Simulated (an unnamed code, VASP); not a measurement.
# TaS2 in two plane-wave programs

Aim: how closely do two programs agree when they are given the same cell, functional and k mesh? Of the first pair: The structure shown is the start of the unnamed-code relaxation below; VASP solves that cell, so the two are compared at the walk's first step.

Calculated with the unnamed code; plane waves, with VASP 6.6.1 beside it; PBE.

## Step 1: The structure

The cell holds 3 atoms: 1 Ta and 2 S. Cell: a = 3.243 Å, b = 3.243 Å, c = 30.022 Å, α = 90.0°, β = 90.0°, γ = 60.0°. Vacuum lies along c. The height across the vacuum is the one that the program set for its solve, not the one typed.

## Step 2: unnamed code: relaxation, PBE

The unnamed code runs on its default PAW (the set named soft_2) files.

The two programs are compared at the cell with which this relaxation starts, whose forces are those of its first step.

The input, input.yaml:

```yaml
crystal:
  lattice:
    - [3.24317685, 0.0, 0.0]
    - [1.62158843, 2.80867355, 0.0]
    - [0.0, 0.0, 19.3302756]
  atoms:
    - { symbol: Ta, position: [0.33333333, 0.33333333, 0.49992813] }
    - { symbol: S, position: [0.0, 0.0, 0.58046871] }
    - { symbol: S, position: [0.0, 0.0, 0.41953129] }
  periodic: [true, true, false]
kpoints:
  mp_grid: { grid: [9, 9, 1] }
scf:
  occupations: { method: fermi_dirac, width: 0.05 }
hamiltonian:
  xc: pbe
  pseudopotentials: { kind: paw }
output:
  forces: true
  stress: true
relax:
  f_tol: 0.02
  max_steps: 50
  cell: {}
```

Started as:

```bash
> dft run input.yaml --threads 4 --pin off --max-ram 8192MiB --backend cpu --events-out ev --progress --plain --runs-dir out
```

Numbers of over 12 decimals in the logs are rounded to 6 here.

Output:

```text
Warning: crystal.periodic: the lattice vector that does not repeat stood 0.000° off the slab's normal, 19.330 Å along it as the deck builds it. The run solves the slab on a vector along the normal, 30.022 Å long, with every atom where it was (on the deck's vector they left 16.22 Å outside them, and the widest stretch free of ions among them is 1.56 Å). A fractional position that the run reports is one of the run's ce [...]
crystal.periodic: the lattice vector that does not repeat stood 0.000° off the slab's normal, 19.330 Å along it as the deck builds it. The run solves the slab on a vector along the normal, 30.022 Å long, with every atom where it was (on the deck's vector they left 16.22 Å outside them, and the widest stretch free of ions among them is 1.56 Å). A fractional position that the run reports is one of the run's cell, which [...]
Engine: dft, x86_64-unknown-linux-gnu
Pseudopotentials: kind: paw
Pseudopotential: Ta, paw, valence charge 13, recommended cutoff 420 eV (normal), Ta.paw
Pseudopotential: S, paw, valence charge 6, recommended cutoff 420 eV (normal), S.paw
Functional definition: PBE
  parameter kappa = 0.804
  parameter beta = 0.066725
  exchange = pbe_x(kappa = kappa, mu = beta*pi^2/3)
  correlation = pbe_c(beta = beta)
Crystal: 3 atoms, lattice volume = 273.471 Å³
Basis set: ecut = 420 eV, 5453 PW (Γ), exchange–correlation on 48×48×432 points (8 copies of the dense FFT grid, shifted against one another)
Bands: 17, of which v1, the nominal top of the filled ones, is band 13 counted from 1 (12 counted from 0)
Symmetry: 6 space group operations
Space group: P3m1 (ITA 156), of the structure as read, at distance tolerance 6.5e-5 Å
k-points: 12 of 81 (time reversal used)
Non-local potential: Ta, projectors of the file, l = 0: 3, l = 1: 2, l = 2: 2, l = 3: 1
Non-local potential: S, projectors of the file, l = 0: 2, l = 1: 2, l = 2: 2
PAW form: soft (Blöchl's): semilocal exchange-correlation on the pseudo side does not see the compensation charge
PAW one-centre angular grid: Ta, 590 points (default); XC on 64 Gauss nodes
PAW one-centre angular grid: S, 110 points (default); XC on 64 Gauss nodes
Initial density: superposition of atomic densities (neutral atoms: chi_scale 0, normalization atom), corrected by the library's trained network
Initial wavefunctions: pseudopotential atomic-orbital guess
Functional: x = pbe(κ = 0.804, μ = 0.219515), c = pbe(β = 0.066725)
SCF iter   1: F=—  HF=-11739.447372 eV  |F-HF|=—  |Δ(HF+E_count)|=         —  Δρ=1.62e-3  dr2=5.47e-3  ethr=1.77e-3  ⟨swp⟩=14.1  Hψ=1939  notcnv=0
preconditioner: auto → LDOS  [metal: Δε(μ)=0.077 eV  Ē_g=9.037 eV  σ=0.050 eV  W_gap=0.37  n_scr=16 (ndim 8)  ℏωp=9.3 eV  f_vac=0.766  D(μ)=2.14/eV (n_scr^D=10)  β→1.0]
SCF iter   2: F=—  HF=-11739.454274 eV  |F-HF|=—  |Δ(HF+E_count)|=   6.90e-3  Δρ=4.87e-4  dr2=1.44e-3  ethr=2.19e-5  ⟨swp⟩=3.8  Hψ=706  notcnv=0
[...]
Crystal: 3 atoms, lattice volume = 295.870 Å³
Basis set: ecut = 420 eV, 5825 PW (Γ), exchange–correlation on 48×48×432 points (8 copies of the dense FFT grid, shifted against one another)
Initial density: handed on by an earlier stage of this run
Initial wavefunctions: those handed on with the density
iter 1 solved again at ethr=5.57e-4 eV; its pass at ethr=3.10e-3 eV (dr2=1.39e-1 eV) is discarded
SCF iter   1: F=—  HF=-11739.585450 eV  |F-HF|=—  |Δ(HF+E_count)|=         —  Δρ=3.09e-3  dr2=1.42e-1  ethr=5.57e-4  ⟨swp⟩=1.8  Hψ=1990  notcnv=0
preconditioner: auto → LDOS  [insulator: Δε(μ)=0.242 eV  Ē_g=8.655 eV  σ=0.050 eV  W_gap=0.51  n_scr=16 (ndim 8)  ℏωp=8.9 eV  f_vac=0.769  D(μ)=2.61/eV (n_scr^D=12)  ε∞_Penn≈2.1  β→1.0]
SCF iter   2: F=—  HF=-11739.565261 eV  |F-HF|=—  |Δ(HF+E_count)|=   2.02e-2  Δρ=2.35e-3  dr2=3.00e-2  ethr=5.57e-4  ⟨swp⟩=3.9  Hψ=468  notcnv=0
SCF iter   3: F=—  HF=-11739.559291 eV  |F-HF|=—  |Δ(HF+E_count)|=   5.97e-3  Δρ=5.82e-4  dr2=2.60e-3  ethr=1.20e-4  ⟨swp⟩=2.8  Hψ=422  notcnv=0
SCF iter   4: F=—  HF=-11739.559074 eV  |F-HF|=—  |Δ(HF+E_count)|=   2.17e-4  Δρ=2.09e-4  dr2=3.21e-4  ethr=1.04e-5  ⟨swp⟩=3.1  Hψ=397  notcnv=0
SCF iter   5: F=—  HF=-11739.559063 eV  |F-HF|=—  |Δ(HF+E_count)|=   1.09e-5  Δρ=4.99e-5  dr2=8.47e-6  ethr=1.28e-6  ⟨swp⟩=2.6  Hψ=349  notcnv=0
SCF iter   6: F=—  HF=-11739.558960 eV  |F-HF|=—  |Δ(HF+E_count)|=   1.03e-4  Δρ=1.44e-5  dr2=4.40e-7  ethr=3.39e-8  ⟨swp⟩=3.5  Hψ=466  notcnv=0
SCF iter   7: F=-11739.558962 eV  HF=-11739.558962 eV  |F-HF|=2.44e-7  |Δ(HF+E_count)|=   1.61e-6  Δρ=4.49e-6  dr2=4.67e-8  ethr=1.20e-9  ⟨swp⟩=7.1  Hψ=961  notcnv=0
SCF 2 converged in 7 iterations: F = -11739.558962 eV  dr2 = 4.67e-8
relax step   2: F+E_penalty+E_count = -11739.55896180 eV  Δ(F+E_penalty+E_count) = -1.049e-1 eV  max|allowed force component| = 7.937e-2 eV/Å  Δτ_max = 0.0076 Å  P = -1.354 N/m  Ω = 295.870 Å³  energy of the carried Pulay correction = -7.546e-4 eV  fix = [c, alpha, beta]  reactions: c -0.000 N/m  (7 SCF iters, dr2 threshold 3.00e-7 eV, accepted)
[...]
relax step   3: F+E_penalty+E_count = -11739.56747306 eV  Δ(F+E_penalty+E_count) = -8.511e-3 eV  max|allowed force component| = 1.149e-1 eV/Å  Δτ_max = 0.0205 Å  P = -0.173 N/m  Ω = 290.226 Å³  energy of the carried Pulay correction = -5.701e-4 eV  fix = [c, alpha, beta]  reactions: c -0.000 N/m  (5 SCF iters, dr2 threshold 3.00e-7 eV, accepted)
[...]
relax step   4: F+E_penalty+E_count = -11739.56822094 eV  Δ(F+E_penalty+E_count) = -7.479e-4 eV  max|allowed force component| = 8.650e-5 eV/Å  Δτ_max = 0.0066 Å  P = +0.002 N/m  Ω = 290.274 Å³  energy of the carried Pulay correction = -5.716e-4 eV  fix = [c, alpha, beta]  reactions: c +0.000 N/m  (5 SCF iters, dr2 threshold 3.00e-7 eV, accepted)
[...]
relax step   5: F+E_penalty+E_count = -11739.56893551 eV  Δ(F+E_penalty+E_count) = -7.146e-4 eV  max|allowed force component| = 2.215e-4 eV/Å  Δτ_max = 0.0000 Å  P = +0.011 N/m  Ω = 290.274 Å³  fix = [c, alpha, beta]  reactions: c +0.000 N/m  stress off target by 1.11e-2 N/m on what of the cell is left free  SCF on the basis re-selected at this cell (its energy is not comparable with the rows above)  (6 SCF iters)
basis re-selected at this cell: Δ(F+E_penalty+E_count) = -7.146e-4 eV, ΔP = +0.009 N/m vs the last step (what re-selecting the basis moved, of the pressure what is left beyond the Pulay correction that the steps carried, after the strain that the cell walked since its last selection, with what the two solves' SCF thresholds leave and, on support functions, any second-order correction that the steps lacked; it is no m [...]
SCF converged after 6 iterations
Free energy (F): -11739.568936 eV
Harris-Foulkes:  -11739.568936 eV  (|F-HF|=1.68e-9)
Internal energy: -11739.549189 eV  (E = F + TS)
E sigma→0 (E₀):  -11739.559062 eV
Entropy (-TS):   -0.019746 eV (-6.582 meV/atom)
Fermi energy:    -5.939715 eV
--- Per-component energies (eV) ---
  E_band       = -578.598242
  E_kinetic    = 579.264783
  E_local      = -36763.197408  (includes V_loc(G=0)·N_el)
  E_nonlocal   = 70.975850
  E_hartree    = 18018.157604
  E_xc         = -412.795162
  E_vxc        = -379.032123  (∫ρ·V_xc dr)
  E_paw        = -9597.144332  (= ΣΔE_a)
  E_vpaw       = -122.924481  (= ΣTr[D̂ρ^β])
  E_aug_tail   = 0.000153  (compensation charges beyond the density's cutoff)
  E_ewald      = 16365.189322
  E_smearing   = -0.019746  (= −TS)
  E_closure    = -0.000000  (closes the sum)
  Σ components = -11739.568936   (vs F -11739.568936, Δ=0.00e0)
--- Forces (eV/Å), atoms counted from 1 ---
  atom   1  Ta    -0.00000000    -0.00000000     0.00005797
  atom   2  S      0.00000000    -0.00000000    -0.00022160
  atom   3  S     -0.00000000    -0.00000000     0.00016347
  max |Σ_I F_I| component: 1.58e-7 eV/Å
--- 2D stress c σ (N/m, compression-positive) ---
        0.011055       0.000000       0.000000
       -0.000000       0.011055       0.000000
        0.000000       0.000000       0.000000
  P = ½ c Tr σ = 0.0111 N/m
--- Relaxed structure (4 steps of the walk, 4 accepted, 1 SCFs on fresh bases) ---
  F+E_penalty+E_count = -11739.56893551 eV   max|allowed force component| = 2.215e-4 eV/Å   (the final SCF, on the basis selected at the relaxed cell)
  cell:  # Å, volume = 290.2742 Å³
    - [3.341332, -2.9741188295973364e-9, 0]
    - [1.670666, 2.893678, 0]
    - [0, 0, 30.021929]
  atoms:
    - { symbol: Ta, position: [0.333333, 0.333333, 0.321920] }
    - { symbol: S, position: [-6.137643986935743e-18, -6.085229454198042e-18, 0.373956] }
    - { symbol: S, position: [-6.2026254635605475e-18, -6.262762149887865e-18, 0.269885] }
```

Run time: 7.2 s. Hardware: 4 threads of Intel Xeon Platinum 8488C (Sapphire Rapids), shared host; peak memory 0.57 GiB.

In the SCF lines HF is the Harris–Foulkes energy and dr2 the Hartree energy of the density residual, in eV; the loop may stop once dr2 is under the threshold and the program's other checks hold. Hψ counts applications of the Hamiltonian.

## Step 3: VASP: single point, PBE, start cell, pair 1

The same cell, functional, mesh and smearing now go to VASP, with its own data sets.

Lines of VASP's logs that name or quote its potential files are left out.

The input, INCAR:

```
SYSTEM = TaS2
PREC = Accurate
ENCUT = 400
EDIFF = 1E-06
NELM = 120
ISMEAR = -1
SIGMA = 0.05
LREAL = .FALSE.
ALGO = Normal
GGA = PE
NBANDS = 17
LASPH = .TRUE.
LORBIT = 11
LWAVE = .FALSE.
LCHARG = .FALSE.
ISIF = 2
LDIPOL = .TRUE.
IDIPOL = 3
DIPOL = 0.5 0.5 0.322
LVHAR = .TRUE.
GGA_COMPAT = .FALSE.
NELMDL = -8
```

The input, POSCAR:

```
TaS2
1.0
    3.2431770000      0.0000000000      0.0000000000
    1.6215880000      2.8086740000      0.0000000000
    0.0000000000      0.0000000000     30.0219290000
Ta S
1 2
Direct
    0.3333331712      0.3333334520      0.3218896760
    0.0000000000      0.0000000000      0.3737474697
    0.0000000000      0.0000000000      0.2701243814
```

The input, KPOINTS:

```
Automatic mesh
0
Gamma
9 9 1
0 0 0
```

The projector-augmented-wave data sets are Ta_pv and S (PBE family, release 64).

Started as:

```bash
> mpirun -np 1 vasp_std
```

Output:

```text
[banner, memory and clock lines left out]
running    1 mpi-ranks, on    1 nodes
 distrk:  each k-point on    1 cores,    1 groups
 distr:  one band on    1 cores,    1 groups

 POSCAR found type information on POSCAR TaS
 POSCAR found :  2 types and       3 ions
 LDA part: xc-table for (Slater+PW92), standard interpolation
 POSCAR, INCAR and KPOINTS ok, starting setup
 FFT: planning ... GRIDC
 FFT: planning ... GRID_SOFT
 FFT: planning ... GRID
 WAVECAR not read
 entering main loop
       N       E                     dE             d eps       ncg     rms          rms(c)
DAV:   1     0.125802432356E+03    0.12580E+03   -0.92532E+03   528   0.795E+02
DAV:   2    -0.109483241700E+02   -0.13675E+03   -0.13397E+03   549   0.185E+02
DAV:   3    -0.243553889894E+02   -0.13407E+02   -0.13268E+02   602   0.602E+01
DAV:   4    -0.245484168894E+02   -0.19303E+00   -0.19269E+00   631   0.863E+00
DAV:   5    -0.245529450034E+02   -0.45281E-02   -0.45267E-02   575   0.118E+00
DAV:   6    -0.245531450079E+02   -0.20000E-03   -0.19999E-03   614   0.242E-01
DAV:   7    -0.245531551817E+02   -0.10174E-04   -0.10174E-04   598   0.516E-02
DAV:   8    -0.245531557541E+02   -0.57241E-06   -0.57216E-06   542   0.123E-02    0.214E+01
DAV:   9    -0.232561779018E+02    0.12970E+01   -0.55692E+00   482   0.146E+01    0.111E+01
DAV:  10    -0.231373251961E+02    0.11885E+00   -0.10945E+00   495   0.592E+00    0.285E+00
DAV:  11    -0.231172140441E+02    0.20111E-01   -0.20139E-01   516   0.274E+00    0.123E+00
DAV:  12    -0.231139492654E+02    0.32648E-02   -0.11617E-02   599   0.705E-01    0.636E-01
DAV:  13    -0.231117283144E+02    0.22210E-02   -0.10816E-02   533   0.640E-01    0.119E-01
DAV:  14    -0.231114479425E+02    0.28037E-03   -0.10373E-03   573   0.208E-01    0.525E-02
[...]
DAV:  21    -0.231118368152E+02   -0.25384E-04   -0.13836E-06   473   0.449E-03    0.454E-03
DAV:  22    -0.231118535772E+02   -0.16762E-04   -0.44528E-07   443   0.281E-03    0.301E-03
DAV:  23    -0.231118646629E+02   -0.11086E-04   -0.35788E-07   401   0.220E-03    0.119E-03
DAV:  24    -0.231118697185E+02   -0.50556E-05   -0.13469E-07   418   0.135E-03    0.694E-04
DAV:  25    -0.231118741167E+02   -0.43982E-05   -0.15236E-07   414   0.112E-03    0.854E-04
DAV:  26    -0.231118752755E+02   -0.11588E-05   -0.17977E-08   339   0.466E-04    0.458E-04
DAV:  27    -0.231118764746E+02   -0.11991E-05   -0.21768E-08   358   0.467E-04    0.256E-04
DAV:  28    -0.231118767519E+02   -0.27729E-06   -0.42586E-09   231   0.264E-04
   1 F= -.23111877E+02 E0= -.23103025E+02  d E =-.177035E-01
```

[end of part 1 of 2]

[Lines on the potential files, build, host, timing and source positions are cut from VASP's logs without a mark.]

[Logs are printed without paths, hosts, clocks, repeated set-up lines and the standing remarks that a program may print on its own settings, such as how far it seeks lower states.]

[Hosts, paths, dates, database ids (printed as entryN), source tags and the programs' standing remarks are cut or masked in the printed files.]

[VASP runs that did not converge can be left out without a line of their own.]
